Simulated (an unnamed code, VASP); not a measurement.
## KRuN: VASP beside the unnamed code

File INCAR:

```
SYSTEM = KRuN
PREC = Accurate
ENCUT = 520
EDIFF = 1E-7
ISMEAR = -1
SIGMA = 0.05
LREAL = .FALSE.
LASPH = .TRUE.
NELM = 80
ALGO = Normal
ISIF = 2
LWAVE = .FALSE.
LCHARG = .FALSE.
GGA = PE
NBANDS = 21
```

KPOINTS

```
regular mesh
0
G
  9 9 5
  0 0 0
```

POSCAR

```
KRuN
1.0
    2.8027044784     -1.6232924561      0.0000000000
    2.8027044784      1.6232924561      0.0000000000
   -1.8659582438      0.0000000000      5.5271674165
Ru K N
1 1 1
Direct
    0.4229420000      0.4229420000      0.5454880000
    0.9277120000      0.9277120000      0.0591830000
    0.7313450000      0.7313450000      0.4683280000
```

File input.yaml:

```yaml
crystal:
  lattice:
    - [2.8027044784, -1.6232924561, 0.0]
    - [2.8027044784, 1.6232924561, 0.0]
    - [-1.8659582438, 0.0, 5.5271674165]
  atoms:
    - { symbol: Ru, position: [0.422942, 0.422942, 0.545488] }
    - { symbol: K, position: [0.927712, 0.927712, 0.059183] }
    - { symbol: "N", position: [0.731345, 0.731345, 0.468328] }
hamiltonian:
  xc: pbe
  pseudopotentials: { kind: paw }
kpoints:
  mp_grid: { grid: [9, 9, 5] }
scf:
  occupations: { method: fermi_dirac, width: 0.05 }
output:
  forces: true
  stress: true
  eigenvalues: true
```

Change from the starting cell: volume scaled by 0.96.

Alike in both runs: task single point; functional PBE; k mesh 9 × 9 × 5; occupations fermi-dirac, width 0.05 eV; no spin polarisation.

|  | VASP | unnamed code |
| --- | --- | --- |
| version | VASP 6.6.1 | unnamed code |
| potentials or method | VASP PAW PBE potentials, release 64 (Ru_pv, K_sv, N) | unnamed-code PAW |
| plane-wave cutoff (eV) | 520 | 420 |
| valence electrons in the cell | 28 | 30 |

```csv
,VASP,unnamed code,unnamed code less VASP
gap on the k mesh at the Fermi level (eV),0.63,0.63,-0.001
least direct gap on the mesh (eV),1.31,1.31,-0.005
pressure (GPa),3.9,3.7,-0.19
largest component of the traceless stress (GPa),1.34,1.27,-0.068
rms of the force components (eV/Å),0.073,0.070,-0.0034
```

Atom by atom the forces differ by 0.005 eV/Å (rms over components). With one functional, cell and mesh, what is left measures potentials, basis and numerics. The two sets of potentials don't hold the same shells in valence.

Caveats: an odd mesh through Γ misses points on the zone boundary, where band edges often lie (VASP); odd divisions of the mesh miss points on the zone boundary, where band edges often lie, so the gap on the mesh can be too wide (unnamed code).

Run times:

- unnamed code: 4.5 s of wall time on 2 threads of an Arm Neoverse V1, started by `dft run input.yaml --threads 2 --pin off --max-ram 5120MiB --backend cpu --events-out ev --progress --plain --runs-dir out`.

Each time is that of a single run on a shared host, so it is rough. A time includes anything else that the run computed. The unnamed code was a development build.
